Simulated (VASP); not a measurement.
# ThSiIr (I4_1md) in VASP: single point with PBE

Aim: the single point of ThSiIr with PBE.

All numbers are computed with VASP 6.6.1; they aren't measurements. Logs are shortened: lines on timing, memory, paths and dates and some standing lists are left out, and cuts for length are marked.

## (1) The cell of the first run

Symmetry: I4_1md, No. 109, tetragonal system. The conventional cell has a = 4.190 Å, b = 4.190 Å, c = 14.399 Å, α = 90.00°, β = 90.00°, γ = 90.00°. Ir (site symmetry 2mm) has 3 Si at 2.40 to 2.43 Å and 6 Th at 3.10 to 3.24 Å within 3.3 Å. Within 3.3 Å of Si (site symmetry 2mm) lie 3 Ir at 2.40 to 2.43 Å and 6 Th at 3.17 to 3.25 Å. Th (site symmetry 2mm) has 6 Ir at 3.10 to 3.24 Å and 6 Si at 3.17 to 3.25 Å and 8 Th at 4.16 to 4.19 Å within 4.2 Å.

## (2) Single point, PBE (21.06 Å³/atom)

INCAR reads:

```
SYSTEM = ThSiIr
ALGO     = Fast           ! electronic algorithm
EDIFF    = 1E-6           ! SCF threshold, eV
ENCUT    = 520            ! plane-wave cutoff, eV
GGA      = PE             ! functional
ISIF     = 2              ! what is computed and relaxed
ISMEAR   = 0              ! smearing method
LASPH    = .True.         ! aspherical terms in the spheres
LCHARG   = .True.         ! write CHGCAR
LELF     = .True.         ! ELF
LREAL    = .False.        ! projectors in reciprocal space
LVHAR    = .True.       
LWAVE    = .False.        ! write WAVECAR
NBANDS   = 34             ! bands
NELM     = 100            ! most SCF steps
PREC     = Accurate       ! precision mode
SIGMA    = 0.05           ! smearing width, eV
```

KPOINTS reads:

```
k-points
0
Gamma
  8 8 8
  0 0 0
```

POSCAR reads:

```
ThSiIr
1.0
   -2.0947578430      2.0947578430      7.1996864980
    2.0947578430     -2.0947578430      7.1996864980
    2.0947578430      2.0947578430     -7.1996864980
Ir Si Th
2 2 2
Direct
    0.6687786323      0.6687786323      0.0000000000
    0.4187786323      0.9187786323      0.5000000000
    0.5003083044      0.5003083044      0.0000000000
    0.2503083044      0.7503083044      0.5000000000
    0.0779130635      0.0779130635      0.0000000000
    0.8279130635      0.3279130635      0.5000000000
```

Potentials or basis: VASP PAW PBE potentials, release 64 (Ir, Si, Th).

Launch:

```sh
cat potpaw_PBE.64/Ir/POTCAR potpaw_PBE.64/Si/POTCAR potpaw_PBE.64/Th/POTCAR > POTCAR
mpirun -np 1 vasp_std > vasp.out
```

OUTCAR:

```text
SYSTEM = ThSiIr
   EDIFF = 1E-6
   ENCUT = 520
   GGA = PE
   ISIF = 2
   ISMEAR = 0
   LASPH = .True.
   LREAL = .False.
   NELM = 100
   PREC = Accurate

 ion  position               nearest neighbor table
   1  0.669  0.669  0.000-   4 2.40   4 2.40   3 2.43   6 3.10   6 3.10   5 3.24   5 3.24   5 3.24
                             5 3.24
   2  0.419  0.919  0.500-   3 2.40   3 2.40   4 2.43   5 3.10   5 3.10   6 3.24   6 3.24   6 3.24
                             6 3.24
   3  0.500  0.500  0.000-   2 2.40   2 2.40   1 2.43   5 3.17   5 3.17   5 3.17   5 3.17   6 3.25
                             6 3.25
   4  0.250  0.750  0.500-   1 2.40   1 2.40   2 2.43   6 3.17   6 3.17   6 3.17   6 3.17   5 3.25
                             5 3.25
   5  0.078  0.078  0.000-   2 3.10   2 3.10   3 3.17   3 3.17   3 3.17   3 3.17   1 3.24   1 3.24
                             1 3.24   1 3.24   4 3.25   4 3.25
   6  0.828  0.328  0.500-   1 3.10   1 3.10   4 3.17   4 3.17   4 3.17   4 3.17   2 3.24   2 3.24
                             2 3.24   2 3.24   3 3.25   3 3.25

  LATTYP: Found a body centered tetragonal cell.
 ALAT       =     4.1895156860
 C/A-ratio  =     3.4370018100

  Lattice vectors:

 A1 = (  -2.0947578430,   2.0947578430,   7.1996864980)
 A2 = (   2.0947578430,  -2.0947578430,   7.1996864980)
 A3 = (   2.0947578430,   2.0947578430,  -7.1996864980)

Analysis of symmetry for initial positions (statically):
=====================================================================
 Subroutine PRICEL returns:
 Original cell was already a primitive cell.

 Routine SETGRP: Setting up the symmetry group for a
 body centered tetragonal supercell.

 Subroutine GETGRP returns: Found  8 space group operations
 (whereof  4 operations were pure point group operations)
 out of a pool of 16 trial point group operations.

The static configuration has the point symmetry C_2v.
 The point group associated with its full space group is C_4v.

Analysis of symmetry for dynamics (positions and initial velocities):
=====================================================================
 Subroutine PRICEL returns:
 Original cell was already a primitive cell.

 Routine SETGRP: Setting up the symmetry group for a
 body centered tetragonal supercell.

 Subroutine GETGRP returns: Found  8 space group operations
 (whereof  4 operations were pure point group operations)
 out of a pool of 16 trial point group operations.

The dynamic configuration has the point symmetry C_2v.
 The point group associated with its full space group is C_4v.

 Subroutine INISYM returns: Found  8 space group operations
 (whereof  4 operations are pure point group operations),
 and found     1 'primitive' translations

----------------------------------------------------------------------------------------

                                     Primitive cell

  volume of cell :     126.3692

  direct lattice vectors                    reciprocal lattice vectors
    -2.094757843  2.094757843  7.199686498     0.000000000  0.238691074  0.069447468
     2.094757843 -2.094757843  7.199686498     0.238691074  0.000000000  0.069447468
     2.094757843  2.094757843 -7.199686498     0.238691074  0.238691074  0.000000000

  length of vectors
     7.785339203  7.785339203  7.785339203     0.248588777  0.248588777  0.337560155

  position of ions in fractional coordinates (direct lattice)
     0.668778632  0.668778632  0.000000000
     0.418778632  0.918778632  0.500000000
     0.500308304  0.500308304  0.000000000
     0.250308304  0.750308304  0.500000000
     0.077913063  0.077913063  0.000000000
     0.827913063  0.327913063  0.500000000

  ion indices of the primitive-cell ions
   primitive index   ion index
                 1           1
                 2           2
                 3           3
                 4           4
                 5           5
                 6           6

----------------------------------------------------------------------------------------

 KPOINTS: k-points

Automatic generation of k-mesh.
 Grid dimensions read from file:
 generate k-points for:    8    8    8

 Generating k-lattice:

  Cartesian coordinates                     Fractional coordinates (reciprocal lattice)
     0.000000000  0.029836384  0.008680934     0.125000000  0.000000000 -0.000000000
     0.029836384  0.000000000  0.008680934     0.000000000  0.125000000 -0.000000000
     0.029836384  0.029836384  0.000000000     0.000000000  0.000000000  0.125000000

  Length of vectors
     0.031073597  0.031073597  0.042195019

  Shift w.r.t. Gamma in fractional coordinates (k-lattice)
     0.000000000  0.000000000  0.000000000

 Subroutine IBZKPT returns following result:
 ===========================================

 Found     59 irreducible k-points:

 Following reciprocal coordinates:
            Coordinates               Weight
  0.000000  0.000000  0.000000      1.000000
  0.125000  0.000000 -0.000000      8.000000
  0.250000  0.000000 -0.000000      8.000000
  0.375000 -0.000000  0.000000      8.000000
  0.500000  0.000000 -0.000000      4.000000
  0.125000  0.125000 -0.000000      8.000000
[... 16 lines left out ...]
  0.250000  0.125000  0.125000     16.000000
  0.375000  0.125000  0.125000      8.000000
 [... further k-points ...]
   k-points           NKPTS =     59   k-points in BZ     NKDIM =     59   number of bands    NBANDS=     34
   number of dos      NEDOS =    301   number of ions     NIONS =      6
   total plane-waves  NPLWV = 216000
   dimension x,y,z NGX =    60 NGY =   60 NGZ =   60
   dimension x,y,z NGXF=   120 NGYF=  120 NGZF=  120
   ions per type =               2   2   2
   NGX,Y,Z   is equivalent  to a cutoff of  12.81, 12.81, 12.81 a.u.
   NGXF,Y,Z  is equivalent  to a cutoff of  25.62, 25.62, 25.62 a.u.
 SYSTEM =  ThSiIr
   PREC   = accura    normal or accurate (medium, high low for compatibility)
   ISTART =      0    job   : 0-new  1-cont  2-samecut
   ICHARG =      2    charge: 1-file 2-atom 10-const
   ISPIN  =      1    spin polarized calculation?
   LNONCOLLINEAR =      F non collinear calculations
   LSORBIT =      F    spin-orbit coupling
   LASPH  =      T    aspherical Exc in radial PAW
   ENCUT  =  520.0 eV  38.22 Ry    6.18 a.u.  14.48 14.48 14.48*2*pi/ulx,y,z
   NELM   =    100;   NELMIN=  2; NELMDL= -5     # of ELM steps
   EDIFF  = 0.1E-05   stopping-criterion for ELM
   LREAL  =      F    real-space projection
   EDIFFG = 0.1E-04   stopping-criterion for IOM
   NSW    =      0    number of steps for IOM
   IBRION =     -1    ionic relax: 0-MD 1-quasi-New 2-CG
   NFREE  =      0    steps in history (QN), initial steepest desc. (CG)
   ISIF   =      2    stress and relaxation
   ISYM   =      2    0-nonsym 1-usesym 2-fastsym
   POTIM  = 0.5000    time-step for ionic-motion
   TEBEG  =    0.0;   TEEND  =   0.0 temperature during run
   PSTRESS=    0.0 pullay stress
   NELECT =      50.0000    total number of electrons
   NUPDOWN=      -1.0000    fix difference up-down
   EMIN   =  10.00;   EMAX   =-10.00  energy-range for DOS
   EFERMI =   0.00;   METHOD = LEGACY
   ISMEAR =     0;   SIGMA  =   0.05  broadening in eV -4-tet -1-fermi 0-gaus
   EFERMI_NEDOS =   21; number of points for ismear=-14 and -15
   IALGO  =     68    algorithm
   IMIX   =      4    mixing-type and parameters
     AMIX     =   0.40;   BMIX     =  1.00
     AMIX_MAG =   1.60;   BMIX_MAG =  1.00
  volume/ion in A,a.u.               =      21.06       142.13
  Fermi-wavevector in a.u.,A,eV,Ry     =   1.201852  2.271171 19.652920  1.444449
  Thomas-Fermi vector in A             =   2.337650
   LORBIT       =      0    0 simple, 1 ext, 2 COOP (PROOUT), +10 PAW based schemes
   GGA     = PE    functional components
   LHFCALC =     F    Hartree Fock is set to
   AEXX    =    0.0000 exact exchange contribution
   IVDW    =     0    specifies the selected vdW correction
   LEPSILON=     F    determine dielectric tensor
   LRPA    =     F    only Hartree local field effects (RPA)
 non-spin polarized calculation
 RMM-DIIS sequential band-by-band and
 Gauss-broadening in eV      SIGMA  =   0.05
  energy-cutoff  :      520.00
  volume of cell :      126.37
 maximum number of plane-waves:      3421
 NGX is ok and might be reduce to    60
   NGX = 29   NGY = 29   NGZ = 29

 number of electron      49.9999999 magnetization

 Free energy of the ion-electron system (eV)
  ---------------------------------------------------
  ext. energy  EPLUGINS =         0.00000000
  ---------------------------------------------------
  free energy    TOTEN  =       -49.60726467 eV

  energy without entropy =      -49.60070421  energy(sigma->0) =      -49.60398444

 E-fermi :   8.0624     XC(G=0): -11.4167

 val. band max:        8.0612928006   @ k =   0.5000   0.5000   0.2500
 cond. band min:       8.0641423069   @ k =  -0.2500   0.3750   0.2500
 fundamental gap:      0.0028495063
 Fermi energy:         8.0623603532

 k-point     1 :       0.0000    0.0000    0.0000
  band No.  band energies     occupation
      1     -31.3259      2.00000
      2     -31.3018      2.00000
      3      -9.7009      2.00000
      4      -9.1714      2.00000
      5      -9.1714      2.00000
      6      -9.1350      2.00000
[... 26 lines left out ...]
     33      10.6329      0.00000
     34      10.6488      0.00000

 k-point     2 :       0.1250    0.0000   -0.0000
  band No.  band energies     occupation
      1     -31.3235      2.00000
      2     -31.3010      2.00000
      3      -9.6725      2.00000
      4      -9.2427      2.00000
      5      -9.2100      2.00000
      6      -9.1694      2.00000
[... 26 lines left out ...]
     33      10.5681      0.00000
     34      10.6577      0.00000
[... 775 lines left out ...]
     33      10.4794      0.00000
     34      10.5908      0.00000

 k-point    24 :       0.3750    0.1250    0.1250
  band No.  band energies     occupation
      1     -31.3015      2.00000
      2     -31.2943      2.00000
      3      -9.6078      2.00000
      4      -9.5565      2.00000
      5      -9.3758      2.00000
      6      -9.3475      2.00000
[... 26 lines left out ...]
     33      10.4727      0.00000
     34      10.6227      0.00000

 [... further k-points ...]

------------------------ aborting loop because EDIFF is reached ----------------------------------------

  FORCE on cell =-STRESS in cart. coord.  units (eV):
  Direction    XX          YY          ZZ          XY          YZ          ZX
  --------------------------------------------------------------------------------------
  -------------------------------------------------------------------------------------
  Total        0.0733892      0.0733892      0.1230782      0.0000000      0.0000000      0.0000000
  in kB        0.9304686      0.9304686      1.5604520      0.0000000      0.0000000      0.0000000
  external PRESSURE =       1.1404630 kB  Pullay stress =       0.0000000 kB

 VOLUME and BASIS-vectors are now :
 -----------------------------------------------------------------------------
  energy-cutoff  :      520.00
  volume of cell :      126.37
      direct lattice vectors                 reciprocal lattice vectors
    -2.094757843  2.094757843  7.199686498     0.000000000  0.238691074  0.069447468
     2.094757843 -2.094757843  7.199686498     0.238691074  0.000000000  0.069447468
     2.094757843  2.094757843 -7.199686498     0.238691074  0.238691074  0.000000000

 POSITION                                       TOTAL-FORCE (eV/Angst)
 -----------------------------------------------------------------------------------
      0.00000      0.00000      9.62999        -0.000000     -0.000000     -0.005130
      2.09476      0.00000      6.03015         0.000000      0.000000     -0.005130
      0.00000      0.00000      7.20413         0.000000     -0.000000      0.005266
      2.09476      0.00000      3.60428        -0.000000      0.000000      0.005266
      0.00000      0.00000      1.12190         0.000000      0.000000     -0.000136
      0.00000      2.09476      4.72174        -0.000000     -0.000000     -0.000136
 -----------------------------------------------------------------------------------
    total drift:                               -0.000000     -0.000000     -0.005994

  FREE ENERGIE OF THE ION-ELECTRON SYSTEM (eV)
  ---------------------------------------------------
  free  energy   TOTEN  =       -49.6072646743 eV

  energy  without entropy=      -49.6007042092  energy(sigma->0) =      -49.60398444
```

Run time: 26 min. Hardware: 1 thread of Intel Xeon Platinum 8259CL at 2.50GHz (Skylake/Cascade Lake), shared host; peak memory 0.63 GiB.

Results:

* Free energy: -49.6073 eV
* Pressure: 0.1 GPa
* Largest force: 0.005 eV/Å
* Band gap on the k mesh: zero (bands 25 and 26 overlap by 0.82 eV)

Forces on the atoms (eV/Å):
```
Ir   0.000  0.000 -0.005
Ir   0.000  0.000 -0.005
Si   0.000  0.000  0.005
Si   0.000  0.000  0.005
Th   0.000  0.000  0.000
Th   0.000  0.000  0.000
```

Caveat: spin-orbit coupling is left out, which moves the levels of the heavy elements.
